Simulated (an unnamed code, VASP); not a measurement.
**Cross-check of TiFe between VASP and the unnamed code**

Aim: how closely do two programs agree when they are given the same cell, functional and k mesh? The cell comes out of the VASP series on this material, whose earlier steps may have relaxed, scaled or displaced it; both programs get it as it stands.

Calculated with the unnamed code; plane waves, with VASP 6.6.1 beside it; relaxation of cell and atoms at PBEsol with D3(BJ).

### 1. The starting structure

It takes space group Pm-3m (No. 221, cubic). Conventional cell: a = 2.880 Å, b = 2.880 Å, c = 2.880 Å, α = 90.00°, β = 90.00°, γ = 90.00°. Nearest to Fe lie 8 Ti at 2.49 Å. Nearest to Ti lie 8 Fe at 2.49 Å. Farther neighbours are not listed.

### 2. VASP: relaxation of cell and atoms, PBEsol with D3(BJ)

The relaxed volume is the usual yardstick between codes: its relative difference is about their pressure difference at one cell divided by the bulk modulus.

Lines of VASP's logs that name or quote its potential files are left out.

Contents of INCAR:

```
SYSTEM = TiFe
PREC = Accurate
ENCUT = 450
EDIFF = 1E-06
NELM = 100
ISMEAR = 1
SIGMA = 0.1
LREAL = .FALSE.
ALGO = Normal
GGA = PS
IVDW = 12
ISPIN = 2
MAGMOM = 3 1
LMAXMIX = 4
LORBIT = 11
LWAVE = .FALSE.
LCHARG = .FALSE.
KPAR = 2
IBRION = 2
NSW = 50
ISIF = 3
EDIFFG = -0.01
```

Contents of POSCAR:

```
TiFe
1.0
    2.8803292115      0.0000000000      0.0000000000
    0.0000000000      2.8803292115      0.0000000000
    0.0000000000      0.0000000000      2.8803292115
Fe Ti
1 1
Direct
    0.0000000000      0.0000000000      0.0000000000
    0.5000000000      0.5000000000      0.5000000000
```

Contents of KPOINTS:

```
Automatic mesh
0
Gamma
10 10 10
0 0 0
```

PAW data sets: Fe and Ti_sv (PBE family, release 64).

On the command line:

```sh
> mpirun -np 2 vasp_std
```

Numbers of over 12 decimals in the logs are rounded to 6 here.

The program printed:

```text
[banner, memory and clock lines left out]
running    2 mpi-ranks, on    1 nodes
 distrk:  each k-point on    1 cores,    2 groups
 distr:  one band on    1 cores,    1 groups

 POSCAR found type information on POSCAR FeTi
 POSCAR found :  2 types and       2 ions
|                                                                             |
|               ----> ADVICE to this user running VASP <----                  |
|                                                                             |
|     You enforced a specific xc type in the INCAR file but a different       |
|     [... a line on the potential file left out ...]
|     I HOPE YOU KNOW WHAT YOU ARE DOING!                                     |
|                                                                             |

 LDA part: xc-table for (Slater+PW92), standard interpolation
 POSCAR, INCAR and KPOINTS ok, starting setup
 FFT: planning ... GRIDC
 FFT: planning ... GRID_SOFT
 FFT: planning ... GRID
 WAVECAR not read
 entering main loop
       N       E                     dE             d eps       ncg     rms          rms(c)
DAV:   1     0.146996367995E+03    0.14700E+03   -0.96329E+03  3648   0.150E+03
DAV:   2    -0.684979687178E+01   -0.15385E+03   -0.14912E+03  3824   0.355E+02
DAV:   3    -0.189463010920E+02   -0.12097E+02   -0.11949E+02  5832   0.936E+01
DAV:   4    -0.193806395073E+02   -0.43434E+00   -0.43332E+00  4120   0.144E+01
DAV:   5    -0.193966229125E+02   -0.15983E-01   -0.15981E-01  5064   0.263E+00    0.213E+01
DAV:   6    -0.208290862771E+02   -0.14325E+01   -0.24310E+01  3640   0.662E+01    0.166E+01
DAV:   7    -0.191497943557E+02    0.16793E+01   -0.23922E+01  4688   0.544E+01    0.127E+01
DAV:   8    -0.182092177113E+02    0.94058E+00   -0.43410E+00  4768   0.227E+01    0.329E+00
DAV:   9    -0.181884805487E+02    0.20737E-01   -0.14549E-01  4488   0.397E+00    0.203E+00
DAV:  10    -0.181950694376E+02   -0.65889E-02   -0.12308E-01  4688   0.348E+00    0.945E-01
DAV:  11    -0.181921950315E+02    0.28744E-02   -0.13584E-02  4416   0.140E+00    0.256E-01
DAV:  12    -0.181925101800E+02   -0.31515E-03   -0.16863E-03  4464   0.475E-01    0.111E-01
DAV:  13    -0.181924500643E+02    0.60116E-04   -0.18219E-04  4928   0.153E-01    0.590E-02
DAV:  14    -0.181924343899E+02    0.15674E-04   -0.16644E-05  4400   0.390E-02    0.299E-02
DAV:  15    -0.181924304992E+02    0.38906E-05   -0.16081E-05  4216   0.393E-02    0.159E-02
DAV:  16    -0.181924302187E+02    0.28051E-06   -0.21133E-06  2048   0.146E-02
   1 F= -.19303916E+02 E0= -.19303756E+02  d E =-.193039E+02  mag=    -0.0004
 curvature:   0.00 expect dE= 0.000E+00 dE for cont linesearch  0.000E+00
 trial: gam= 0.00000 g(F)=  0.000E+00 g(S)=  0.670E-04 ort = 0.000E+00 (trialstep = 0.100E+01)
 search vector abs. value=  0.670E-04
 bond charge predicted
       N       E                     dE             d eps       ncg     rms          rms(c)
DAV:   1    -0.181910880735E+02    0.13424E-02   -0.27369E-02  3664   0.240E+00    0.319E-01
DAV:   2    -0.181912137483E+02   -0.12567E-03   -0.11623E-02  4120   0.142E+00    0.428E-01
DAV:   3    -0.181901810865E+02    0.10327E-02   -0.90677E-03  5136   0.110E+00    0.190E-01
DAV:   4    -0.181899238051E+02    0.25728E-03   -0.80462E-04  4856   0.301E-01    0.323E-02
DAV:   5    -0.181899394307E+02   -0.15626E-04   -0.46475E-05  5248   0.400E-02    0.275E-02
DAV:   6    -0.181899517323E+02   -0.12302E-04   -0.22480E-05  5832   0.267E-02    0.174E-02
DAV:   7    -0.181899565782E+02   -0.48459E-05   -0.12460E-05  4712   0.265E-02    0.375E-03
DAV:   8    -0.181899566415E+02   -0.63285E-07   -0.16023E-06  3072   0.831E-03
   2 F= -.19303912E+02 E0= -.19303756E+02  d E =0.462230E-05  mag=    -0.0000
 trial-energy change:    0.000005  1 .order    0.000001   -0.000067    0.000069
 step:   0.4928(harm=  0.4928)  dis= 0.00000  next Energy=   -19.303933 (dE=-0.165E-04)
 bond charge predicted
       N       E                     dE             d eps       ncg     rms          rms(c)
DAV:   1    -0.181915251892E+02   -0.15686E-02   -0.70321E-03  3664   0.122E+00    0.161E-01
DAV:   2    -0.181915493742E+02   -0.24185E-04   -0.29620E-03  4128   0.714E-01    0.212E-01
DAV:   3    -0.181912945301E+02    0.25484E-03   -0.23277E-03  5128   0.556E-01    0.977E-02
DAV:   4    -0.181912260220E+02    0.68508E-04   -0.21585E-04  4808   0.156E-01    0.150E-02
DAV:   5    -0.181912297188E+02   -0.36967E-05   -0.11616E-05  5184   0.217E-02    0.140E-02
DAV:   6    -0.181912324270E+02   -0.27083E-05   -0.64581E-06  5224   0.140E-02    0.813E-03
DAV:   7    -0.181912331726E+02   -0.74555E-06   -0.27373E-06  3712   0.131E-02
   3 F= -.19303935E+02 E0= -.19303776E+02  d E =-.188465E-04  mag=    -0.0000
 curvature:  -0.25 expect dE=-0.849E-06 dE for cont linesearch -0.849E-06
 trial: gam= 0.00000 g(F)=  0.151E-63 g(S)=  0.344E-05 ort =-0.152E-04 (trialstep = 0.899E+00)
 search vector abs. value=  0.344E-05
 reached required accuracy - stopping structural energy minimisation
```

Hardware: 2 MPI ranks of Intel Xeon 6975P-C (Granite Rapids), shared host.

From OUTCAR (step 2):

```text
ion  position               nearest neighbor table
   1  0.000  0.000  0.000-   2 2.49   2 2.49   2 2.49   2 2.49   2 2.49   2 2.49   2 2.49   2 2.49

  LATTYP: Found a simple cubic cell.
 ALAT       =     2.8803292115

 Subroutine GETGRP returns: Found 48 space group operations
 (whereof 48 operations were pure point group operations)

The static configuration has the point symmetry O_h .

 Found     56 irreducible k-points:

   k-points           NKPTS =     56   k-points in BZ     NKDIM =     56   number of bands    NBANDS=     16

   dimension x,y,z NGX =    20 NGY =   20 NGZ =   20
   dimension x,y,z NGXF=    40 NGYF=   40 NGZF=   40

   ENCUT  =  450.0 eV  33.07 Ry    5.75 a.u.   4.98  4.98  4.98*2*pi/ulx,y,z

   NELECT =      20.0000    total number of electrons

 k-points in reciprocal lattice and weights: Automatic mesh
   0.00000000  0.00000000  0.00000000       0.001
   0.10000000  0.00000000  0.00000000       0.006
   0.20000000  0.00000000  0.00000000       0.006
   0.30000000  0.00000000  0.00000000       0.006
   0.40000000  0.00000000  0.00000000       0.006
   0.50000000  0.00000000  0.00000000       0.003
   0.10000000  0.10000000  0.00000000       0.012
   0.20000000  0.10000000  0.00000000       0.024
   0.30000000  0.10000000  0.00000000       0.024
[...]
0.50000000  0.50000000  0.40000000       0.006
   0.50000000  0.50000000  0.50000000       0.001

 Edisp (eV)   -1.11396

 average (electrostatic) potential at core
       1 -39.8617       2 -71.1940

 E-fermi :   9.2244

 spin component 1
 k-point     1 :       0.0000    0.0000    0.0000
  band No.  band energies     occupation
    ...
      6       5.0271      1.00000
      7       5.0271      1.00000
      8       8.1194      1.00000
      9       8.1194      1.00000
     10       8.1194      1.00000
     11      10.5840     -0.00000
     12      10.5840     -0.00000
     13      12.7458      0.00000
     14      12.7458      0.00000
     15      12.7458      0.00000
    ...

 k-point     2 :       0.1000    0.0000    0.0000
  band No.  band energies     occupation
    ...
      6       5.1340      1.00000
      7       5.1509      1.00000
      8       8.1036      1.00000
      9       8.1036      1.00000
     10       8.1691      1.00000
     11      10.4437     -0.00000
     12      10.6377     -0.00000
     13      12.4169      0.00000
     14      12.4169      0.00000
     15      12.6810      0.00000
    ...

 k-point     3 :       0.2000    0.0000    0.0000
  band No.  band energies     occupation
    ...
      6       5.4456      1.00000
      7       5.4666      1.00000
      8       8.0705      1.00000
      9       8.0705      1.00000
     10       8.3065      1.00000
     11      10.0426     -0.00000
     12      10.7527     -0.00000
     13      11.6869      0.00000
     14      11.6869      0.00000
     15      12.5043      0.00000
    ...

 k-point     4 :       0.3000    0.0000    0.0000
  band No.  band energies     occupation
    ...
      6       5.8043      1.00000
      7       5.9284      1.00000
      8       8.0504      1.00000
      9       8.0504      1.00000
     10       8.4936      1.00000
     11       9.4446     -0.00395
     12      10.7619     -0.00000
     13      10.9309     -0.00000
     14      10.9309     -0.00000
     15      12.2684      0.00000
    ...

 k-point     5 :       0.4000    0.0000    0.0000
  band No.  band energies     occupation
    ...
      7       6.4926      1.00000
      8       8.0587      1.00000
      9       8.0587      1.00000
     10       8.6636      1.00000
     11       8.7842      1.00000
     12      10.3781     -0.00000
     13      10.3781     -0.00000
     14      10.4669     -0.00000
     15      12.0587      0.00000
     16      14.1767      0.00000

 k-point     6 :       0.5000    0.0000    0.0000
  band No.  band energies     occupation
    ...
      7       6.8241      1.00000
      8       8.0704      1.00000
      9       8.0704      1.00000
     10       8.4152      1.00000
     11       8.7344      1.00000
     12      10.1731     -0.00000
     13      10.1731     -0.00000
     14      10.2206     -0.00000
     15      11.9730      0.00000
     16      13.9516      0.00000

 Edisp (eV)   -1.11270

  Total       0.00690     0.00690     0.00690    -0.00000     0.00000     0.00000
  in kB       0.46305     0.46305     0.46305    -0.00000     0.00000     0.00000
  external pressure =        0.46 kB  Pullay stress =        0.00 kB

  energy-cutoff  :      450.00
  volume of cell :       23.87
      direct lattice vectors                 reciprocal lattice vectors
     2.879287042  0.000000000  0.000000000     0.347308200  0.000000000 -0.000000000
    -0.000000000  2.879287042 -0.000000000     0.000000000  0.347308200 -0.000000000
     0.000000000  0.000000000  2.879287042     0.000000000  0.000000000  0.347308200

 POSITION                                       TOTAL-FORCE (eV/Angst)
 -----------------------------------------------------------------------------------
      0.00000      0.00000      0.00000         0.000000      0.000000      0.000000
      1.43964      1.43964      1.43964        -0.000000     -0.000000      0.000000
 -----------------------------------------------------------------------------------
    total drift:                               -0.000000      0.000000      0.000000

  FREE ENERGIE OF THE ION-ELECTRON SYSTEM (eV)
  ---------------------------------------------------
  free  energy   TOTEN  =       -19.3039351484 eV

  energy  without entropy=      -19.3034581060  energy(sigma->0) =      -19.30377613

 reached required accuracy - stopping structural energy minimisation

 total charge
# of ion       s       p       d       tot
------------------------------------------
    1        0.546   0.540   6.450   7.536
    2        2.285   6.232   1.984  10.501
--------------------------------------------------
tot          2.831   6.772   8.434  18.037

 magnetization (x)
# of ion       s       p       d       tot
------------------------------------------
    1       -0.000   0.000  -0.000  -0.000
    2        0.000   0.000   0.000   0.000
--------------------------------------------------
tot         -0.000   0.000  -0.000  -0.000

[... 1 further part left out ...]
```

(Continued in part 2 of 2.)

[Lines on the potential files, build, host, timing and source positions are cut from VASP's logs without a mark.]

[Logs are printed without paths, hosts, clocks, repeated set-up lines and the standing remarks that a program may print on its own settings, such as how far it seeks lower states.]

[Hosts, paths, dates, database ids (printed as entryN), source tags and the programs' standing remarks are cut or masked in the printed files.]
